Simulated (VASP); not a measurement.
# MgRh (Pm-3m) in VASP: notebook, part 2 of 2

VASP 6.6.1. Earlier steps stand in the parts before.

## Step 3: Relaxation of the atoms, r2SCAN

This run uses another cell than the first one, of 15.39 Å³/atom.

Input file POSCAR:

```
MgRh
1.0
    3.1340278700      0.0000000000      0.0000000000
    0.0000000000      3.1340278700      0.0000000000
    0.0000000000      0.0000000000      3.1340278700
Mg Rh
1 1
Direct
    0.0000000000      0.0000000000      0.0000000000
    0.5000000000      0.5000000000      0.5000000000
```

Input file INCAR.step1:

```
  ALGO = Normal
  EDIFF = 1E-4
  ENCUT = 520
  GGA = PE
  ISMEAR = -1
  LASPH = True
  LCHARG = False
  LREAL = False
  LWAVE = True
  NELM = 100
  PREC = Accurate
  SIGMA = 0.1
```

Input file INCAR.step2:

```
  ALGO = Normal
  EDIFF = 1E-6
  EDIFFG = -0.01
  ENCUT = 520
  IBRION = 2
  ISIF = 2
  ISMEAR = -1
  ISTART = 1
  LASPH = True
  LCHARG = False
  LMIXTAU = True
  LREAL = False
  LWAVE = False
  METAGGA = R2SCAN
  NELM = 100
  NSW = 50
  PREC = Accurate
  SIGMA = 0.1
```

Input file KPOINTS:

```
k-points
0
Gamma
  11 11 11
```

Potentials or basis: VASP PAW PBE potentials, release 64 (Mg, Rh_pv).

On the command line:

```bash
$ cat potpaw_PBE.64/Mg/POTCAR potpaw_PBE.64/Rh_pv/POTCAR > POTCAR
$ cp INCAR.step1 INCAR
$ mpirun -np 1 vasp_std > vasp.out
$ cp INCAR.step2 INCAR
$ mpirun -np 1 vasp_std > vasp.out
```

OUTCAR:

```text
EDIFF = 1E-6
   EDIFFG = -0.01
   ENCUT = 520
   IBRION = 2
   ISIF = 2
   ISMEAR = -1
   ISTART = 1
   LASPH = True
   LREAL = False
   METAGGA = R2SCAN
   NELM = 100
   NSW = 50
   PREC = Accurate

 ion  position               nearest neighbor table
   1  0.000  0.000  0.000-   2 2.71   2 2.71   2 2.71   2 2.71   2 2.71   2 2.71   2 2.71   2 2.71

   2  0.500  0.500  0.500-   1 2.71   1 2.71   1 2.71   1 2.71   1 2.71   1 2.71   1 2.71   1 2.71

  LATTYP: Found a simple cubic cell.
 ALAT       =     3.1340278700

  Lattice vectors:

 A1 = (   3.1340278700,   0.0000000000,   0.0000000000)
 A2 = (   0.0000000000,   3.1340278700,   0.0000000000)
 A3 = (   0.0000000000,   0.0000000000,   3.1340278700)

Analysis of symmetry for initial positions (statically):
=====================================================================
 Subroutine PRICEL returns:
 Original cell was already a primitive cell.

 Routine SETGRP: Setting up the symmetry group for a
 simple cubic supercell.

 Subroutine GETGRP returns: Found 48 space group operations
 (whereof 48 operations were pure point group operations)
 out of a pool of 48 trial point group operations.

The static configuration has the point symmetry O_h .

Analysis of symmetry for dynamics (positions and initial velocities):
=====================================================================
 Subroutine PRICEL returns:
 Original cell was already a primitive cell.

 Routine SETGRP: Setting up the symmetry group for a
 simple cubic supercell.

 Subroutine GETGRP returns: Found 48 space group operations
 (whereof 48 operations were pure point group operations)
 out of a pool of 48 trial point group operations.

The dynamic configuration has the point symmetry O_h .

 Subroutine INISYM returns: Found 48 space group operations
 (whereof 48 operations are pure point group operations),
 and found     1 'primitive' translations

----------------------------------------------------------------------------------------

                                     Primitive cell

  volume of cell :      30.7828

  direct lattice vectors                    reciprocal lattice vectors
     3.134027870  0.000000000  0.000000000     0.319078209  0.000000000  0.000000000
     0.000000000  3.134027870  0.000000000     0.000000000  0.319078209  0.000000000
     0.000000000  0.000000000  3.134027870     0.000000000  0.000000000  0.319078209

  length of vectors
     3.134027870  3.134027870  3.134027870     0.319078209  0.319078209  0.319078209

  position of ions in fractional coordinates (direct lattice)
     0.000000000  0.000000000  0.000000000
     0.500000000  0.500000000  0.500000000

  ion indices of the primitive-cell ions
   primitive index   ion index
                 1           1
                 2           2

----------------------------------------------------------------------------------------

 KPOINTS: k-points

Automatic generation of k-mesh.
 Grid dimensions read from file:
 generate k-points for:   11   11   11

 Generating k-lattice:

  Cartesian coordinates                     Fractional coordinates (reciprocal lattice)
     0.029007110  0.000000000  0.000000000     0.090909091  0.000000000  0.000000000
     0.000000000  0.029007110  0.000000000     0.000000000  0.090909091  0.000000000
     0.000000000  0.000000000  0.029007110     0.000000000  0.000000000  0.090909091

[... 41 lines left out ...]
   dimension x,y,z NGX =    24 NGY =   24 NGZ =   24
   dimension x,y,z NGXF=    48 NGYF=   48 NGZF=   48
   ions per type =               1   1
   NGX,Y,Z   is equivalent  to a cutoff of  12.73, 12.73, 12.73 a.u.
   NGXF,Y,Z  is equivalent  to a cutoff of  25.46, 25.46, 25.46 a.u.
 SYSTEM =  unknown system
   PREC   = accura    normal or accurate (medium, high low for compatibility)
   ISTART =      1    job   : 0-new  1-cont  2-samecut
   ICHARG =      0    charge: 1-file 2-atom 10-const
   ISPIN  =      1    spin polarized calculation?
   LNONCOLLINEAR =      F non collinear calculations
   LSORBIT =      F    spin-orbit coupling
   LASPH  =      T    aspherical Exc in radial PAW
   ENCUT  =  520.0 eV  38.22 Ry    6.18 a.u.   5.83  5.83  5.83*2*pi/ulx,y,z
   NELM   =    100;   NELMIN=  2; NELMDL=  0     # of ELM steps
   EDIFF  = 0.1E-05   stopping-criterion for ELM
   LREAL  =      F    real-space projection
   EDIFFG = -.1E-01   stopping-criterion for IOM
   NSW    =     50    number of steps for IOM
   IBRION =      2    ionic relax: 0-MD 1-quasi-New 2-CG
   NFREE  =      1    steps in history (QN), initial steepest desc. (CG)
   ISIF   =      2    stress and relaxation
   ISYM   =      2    0-nonsym 1-usesym 2-fastsym
   POTIM  = 0.5000    time-step for ionic-motion
   TEBEG  =    0.0;   TEEND  =   0.0 temperature during run
   PSTRESS=    0.0 pullay stress
   NELECT =      17.0000    total number of electrons
   NUPDOWN=      -1.0000    fix difference up-down
   EMIN   =  10.00;   EMAX   =-10.00  energy-range for DOS
   EFERMI =   0.00;   METHOD = LEGACY
   ISMEAR =    -1;   SIGMA  =   0.10  broadening in eV -4-tet -1-fermi 0-gaus
   EFERMI_NEDOS =   21; number of points for ismear=-14 and -15
   IALGO  =     38    algorithm
   IMIX   =      4    mixing-type and parameters
     AMIX     =   0.40;   BMIX     =  1.00
     AMIX_MAG =   1.60;   BMIX_MAG =  1.00
  volume/ion in A,a.u.               =      15.39       103.87
  Fermi-wavevector in a.u.,A,eV,Ry     =   1.343141  2.538169 24.545289  1.804028
  Thomas-Fermi vector in A             =   2.471239
   LORBIT       =      0    0 simple, 1 ext, 2 COOP (PROOUT), +10 PAW based schemes
   METAGGA = R2SCAN    functional components
   LHFCALC =     F    Hartree Fock is set to
   AEXX    =    0.0000 exact exchange contribution
   IVDW    =     0    specifies the selected vdW correction
   LEPSILON=     F    determine dielectric tensor
   LRPA    =     F    only Hartree local field effects (RPA)
 conjugate gradient relaxation of ions
 non-spin polarized calculation
  energy-cutoff  :      520.00
  volume of cell :       30.78
 maximum number of plane-waves:       846
 NGX is ok and might be reduce to    24
   NGX = 11   NGY = 11   NGZ = 11

 number of electron      16.9999998 magnetization

 Free energy of the ion-electron system (eV)
  ---------------------------------------------------
  ext. energy  EPLUGINS =         0.00000000
  ---------------------------------------------------
  free energy    TOTEN  =       -29.24780962 eV

  energy without entropy =      -29.20735782  energy(sigma->0) =      -29.22758372

 E-fermi :   6.2647     XC(G=0): -12.3733

 val. band max:        6.2469172048   @ k =   0.3636   0.3636   0.1818
 cond. band min:       6.3504327890   @ k =   0.4545   0.2727   0.0909
 fundamental gap:      0.1035155842
 Fermi energy:         6.2647099302

 k-point     1 :       0.0000    0.0000    0.0000
  band No.  band energies     occupation
      1     -40.2971      2.00000
      2     -40.2971      2.00000
      3     -40.2971      2.00000
      4      -0.9003      2.00000
      5       3.4049      2.00000
      6       3.4049      2.00000
      7       5.9766      1.89384
      8       5.9766      1.89384
      9       5.9766      1.89384
     10      14.9320      0.00000
     11      14.9320      0.00000
     12      14.9320      0.00000
[... 331 lines left out ...]
 k-point    24 :       0.2727    0.0909    0.0909
  band No.  band energies     occupation
      1     -40.3473      2.00000
      2     -40.2997      2.00000
      3     -40.2994      2.00000
      4       0.6377      2.00000
      5       3.8032      2.00000
      6       3.9081      2.00000
      7       5.2242      1.99994
      8       5.3088      1.99986
      9       5.8612      1.96525
     10      10.5442      0.00000
     11      15.1131      0.00000
     12      15.7964      0.00000

 [... further k-points ...]

------------------------ aborting loop because EDIFF is reached ----------------------------------------

  FORCE on cell =-STRESS in cart. coord.  units (eV):
  Direction    XX          YY          ZZ          XY          YZ          ZX
  --------------------------------------------------------------------------------------
  -------------------------------------------------------------------------------------
  Total       -0.9526113     -0.9526113     -0.9526113      0.0000000      0.0000000      0.0000000
  in kB      -49.5812841    -49.5812841    -49.5812841      0.0000000      0.0000000      0.0000000
  external PRESSURE =     -49.5812841 kB  Pullay stress =       0.0000000 kB

 VOLUME and BASIS-vectors are now :
 -----------------------------------------------------------------------------
  energy-cutoff  :      520.00
  volume of cell :       30.78
      direct lattice vectors                 reciprocal lattice vectors
     3.134027870  0.000000000  0.000000000     0.319078209  0.000000000  0.000000000
     0.000000000  3.134027870  0.000000000     0.000000000  0.319078209  0.000000000
     0.000000000  0.000000000  3.134027870     0.000000000  0.000000000  0.319078209

 POSITION                                       TOTAL-FORCE (eV/Angst)
 -----------------------------------------------------------------------------------
      0.00000      0.00000      0.00000         0.000000      0.000000      0.000000
      1.56701      1.56701      1.56701         0.000000      0.000000      0.000000
 -----------------------------------------------------------------------------------
    total drift:                                0.000000     -0.000000     -0.000000

  FREE ENERGIE OF THE ION-ELECTRON SYSTEM (eV)
  ---------------------------------------------------
  free  energy   TOTEN  =       -29.2478096178 eV

  energy  without entropy=      -29.2073578151  energy(sigma->0) =      -29.22758372

 reached required accuracy - stopping structural energy minimisation
```

Run time: 24 s. Hardware: 1 thread of Intel Xeon 8481C, shared host; peak memory 0.16 GiB.

Results:

* Free energy: -29.2478 eV
* Pressure after relaxing: -5.0 GPa
* Band gap on the k mesh: zero (an odd number of electrons rules out a gap without spin polarisation)

Final structure:
```
CELL_PARAMETERS angstrom
3.13403 0.00000 0.00000
0.00000 3.13403 0.00000
0.00000 0.00000 3.13403
ATOMIC_POSITIONS crystal
Mg 0.00000 0.00000 0.00000
Rh 0.50000 0.50000 0.50000
```

Caveat: the relaxation stopped at its first step, so nothing moved; the PAW data sets were made with another functional, which shifts forces and pressure a little.

## Step 4: Relaxation of the atoms, r2SCAN

This run uses another cell than the first one, of 15.69 Å³/atom.

Input file POSCAR:

```
MgRh
1.0
    3.1539903700      0.0000000000      0.0000000000
    0.0000000000      3.1539903700      0.0000000000
    0.0000000000      0.0000000000      3.1539903700
Mg Rh
1 1
Direct
    0.0000000000      0.0000000000      0.0000000000
    0.5000000000      0.5000000000      0.5000000000
```

Input file INCAR.step1:

```
PREC = Accurate ; ENCUT = 520
ISMEAR = -1 ; SIGMA = 0.1
LREAL = F ; LASPH = T
NELM = 60 ; GGA = PE
ALGO = Normal ; EDIFF = 1E-4
LWAVE = T ; LCHARG = F
```

Input file INCAR.step2:

```
PREC = Accurate ; ENCUT = 520
EDIFF = 1E-6 ; ISMEAR = -1
SIGMA = 0.1 ; LREAL = F
LASPH = T ; NELM = 60
ALGO = Normal ; ISIF = 2
LWAVE = F ; LCHARG = F
METAGGA = R2SCAN ; LMIXTAU = T
IBRION = 2 ; NSW = 50
EDIFFG = -0.01 ; ISTART = 1
```

Input file KPOINTS:

```
Automatic mesh
0
Gamma
  11 11 11
```

Potentials or basis: VASP PAW PBE potentials, release 64 (Mg, Rh_pv).

On the command line:

```bash
$ cat potpaw_PBE.64/Mg/POTCAR potpaw_PBE.64/Rh_pv/POTCAR > POTCAR
$ cp INCAR.step1 INCAR
$ mpirun -np 1 vasp_std > vasp.out
$ cp INCAR.step2 INCAR
$ mpirun -np 1 vasp_std > vasp.out
```

OUTCAR:

```text
PREC = Accurate
   ENCUT = 520
   EDIFF = 1E-6
   ISMEAR = -1
   LREAL = F
   LASPH = T
   NELM = 60
   ISIF = 2
   METAGGA = R2SCAN
   IBRION = 2
   NSW = 50
   EDIFFG = -0.01
   ISTART = 1

 ion  position               nearest neighbor table
   1  0.000  0.000  0.000-   2 2.73   2 2.73   2 2.73   2 2.73   2 2.73   2 2.73   2 2.73   2 2.73

   2  0.500  0.500  0.500-   1 2.73   1 2.73   1 2.73   1 2.73   1 2.73   1 2.73   1 2.73   1 2.73

  LATTYP: Found a simple cubic cell.
 ALAT       =     3.1539903700

  Lattice vectors:

 A1 = (   3.1539903700,   0.0000000000,   0.0000000000)
 A2 = (   0.0000000000,   3.1539903700,   0.0000000000)
 A3 = (   0.0000000000,   0.0000000000,   3.1539903700)

Analysis of symmetry for initial positions (statically):
=====================================================================
 Subroutine PRICEL returns:
 Original cell was already a primitive cell.

 Routine SETGRP: Setting up the symmetry group for a
 simple cubic supercell.

 Subroutine GETGRP returns: Found 48 space group operations
[... 177 lines left out ...]
      3     -40.4745      2.00000
      4      -1.0031      2.00000
      5       3.2955      2.00000
      6       3.2955      2.00000
      7       5.7864      1.89227
      8       5.7864      1.89227
      9       5.7864      1.89227
     10      14.6270      0.00000
     11      14.6270      0.00000
     12      14.6270      0.00000
[... 331 lines left out ...]
 k-point    24 :       0.2727    0.0909    0.0909
  band No.  band energies     occupation
      1     -40.5210      2.00000
      2     -40.4769      2.00000
      3     -40.4766      2.00000
      4       0.5152      2.00000
      5       3.6821      2.00000
      6       3.7763      2.00000
      7       5.0560      1.99992
      8       5.1379      1.99983
      9       5.6748      1.96341
     10      10.2686      0.00000
     11      14.8136      0.00000
     12      15.4695      0.00000

 [... further k-points ...]

------------------------ aborting loop because EDIFF is reached ----------------------------------------

  FORCE on cell =-STRESS in cart. coord.  units (eV):
  Direction    XX          YY          ZZ          XY          YZ          ZX
  --------------------------------------------------------------------------------------
  -------------------------------------------------------------------------------------
  Total       -1.3463110     -1.3463110     -1.3463110     -0.0000000     -0.0000000      0.0000000
  in kB      -68.7503483    -68.7503483    -68.7503483     -0.0000000     -0.0000000      0.0000000
  external PRESSURE =     -68.7503483 kB  Pullay stress =       0.0000000 kB

 VOLUME and BASIS-vectors are now :
 -----------------------------------------------------------------------------
  energy-cutoff  :      520.00
  volume of cell :       31.37
      direct lattice vectors                 reciprocal lattice vectors
     3.153990370  0.000000000  0.000000000     0.317058673  0.000000000  0.000000000
     0.000000000  3.153990370  0.000000000     0.000000000  0.317058673  0.000000000
     0.000000000  0.000000000  3.153990370     0.000000000  0.000000000  0.317058673

 POSITION                                       TOTAL-FORCE (eV/Angst)
 -----------------------------------------------------------------------------------
      0.00000      0.00000      0.00000         0.000000      0.000000      0.000000
      1.57700      1.57700      1.57700         0.000000      0.000000      0.000000
 -----------------------------------------------------------------------------------
    total drift:                                0.000000     -0.000000     -0.000000

  FREE ENERGIE OF THE ION-ELECTRON SYSTEM (eV)
  ---------------------------------------------------
  free  energy   TOTEN  =       -29.2259974061 eV

  energy  without entropy=      -29.1845335399  energy(sigma->0) =      -29.20526547

 reached required accuracy - stopping structural energy minimisation
```

OSZICAR.step1:

```text
N       E                     dE             d eps       ncg     rms          rms(c)
DAV:   1     0.108694045200E+03    0.10869E+03   -0.10597E+04  1472   0.135E+03
DAV:   2    -0.789029088759E+01   -0.11658E+03   -0.11049E+03  1416   0.335E+02
DAV:   3    -0.987931516367E+01   -0.19890E+01   -0.19582E+01  1592   0.484E+01
DAV:   4    -0.989089109955E+01   -0.11576E-01   -0.11573E-01  1412   0.393E+00
DAV:   5    -0.989104862010E+01   -0.15752E-03   -0.15752E-03  1576   0.483E-01    0.499E+00
DAV:   6    -0.974995507569E+01    0.14109E+00   -0.14543E+00  1408   0.142E+01    0.182E+00
DAV:   7    -0.967527230419E+01    0.74683E-01   -0.22780E-01  1412   0.570E+00    0.115E+00
DAV:   8    -0.966463181767E+01    0.10640E-01   -0.11748E-02  1428   0.117E+00    0.925E-02
DAV:   9    -0.966449677365E+01    0.13504E-03   -0.41062E-04  1504   0.228E-01    0.603E-02
DAV:  10    -0.966448830728E+01    0.84664E-05   -0.14132E-05   704   0.571E-02
   1 F= -.96644883E+01 E0= -.96408233E+01  d E =-.473301E-01
```

It took 23 s on 1 thread of Intel Xeon 8481C, shared host; peak memory 0.16 GiB.

Results:

| Quantity | Value |
| --- | --- |
| Free energy | -29.2260 eV |
| Pressure after relaxing | -6.9 GPa |
| Band gap on the k mesh | zero (an odd number of electrons rules out a gap without spin polarisation) |

Final structure:
```
Mg Rh
1.0
     3.15399    0.00000    0.00000
     0.00000    3.15399    0.00000
     0.00000    0.00000    3.15399
Mg Rh
1 1
Direct
  0.00000 0.00000 0.00000
  0.50000 0.50000 0.50000
```

Caveat: the relaxation stopped at its first step, so nothing moved; the PAW data sets were made with another functional, which shifts forces and pressure a little.

## Step 5: Overview

| cell | gap on the mesh (eV) | pressure (GPa) |
| --- | --- | --- |
| atoms relaxed from a = 3.114 Å, 2 atoms | none | -2.8 |
| atoms relaxed from a = 3.134 Å, 2 atoms | none | -5.0 |
| atoms relaxed from a = 3.154 Å, 2 atoms | none | -6.9 |

Alike in all rows: task relaxation of the atoms; level r2SCAN; potentials or basis VASP PAW PBE potentials, release 64 (Mg, Rh_pv); no spin polarisation; k mesh 11 × 11 × 11; cutoff (eV) 520; smearing fermi-dirac 0.1 eV.

Caveats: the relaxation stopped at its first step, so nothing moved; the PAW data sets were made with another functional, which shifts forces and pressure a little.

Total energies depend on the potentials used, so only differences within one code and one set of settings carry meaning.

The gap in the log of VASP goes by the Fermi energy; the results here count the filled bands.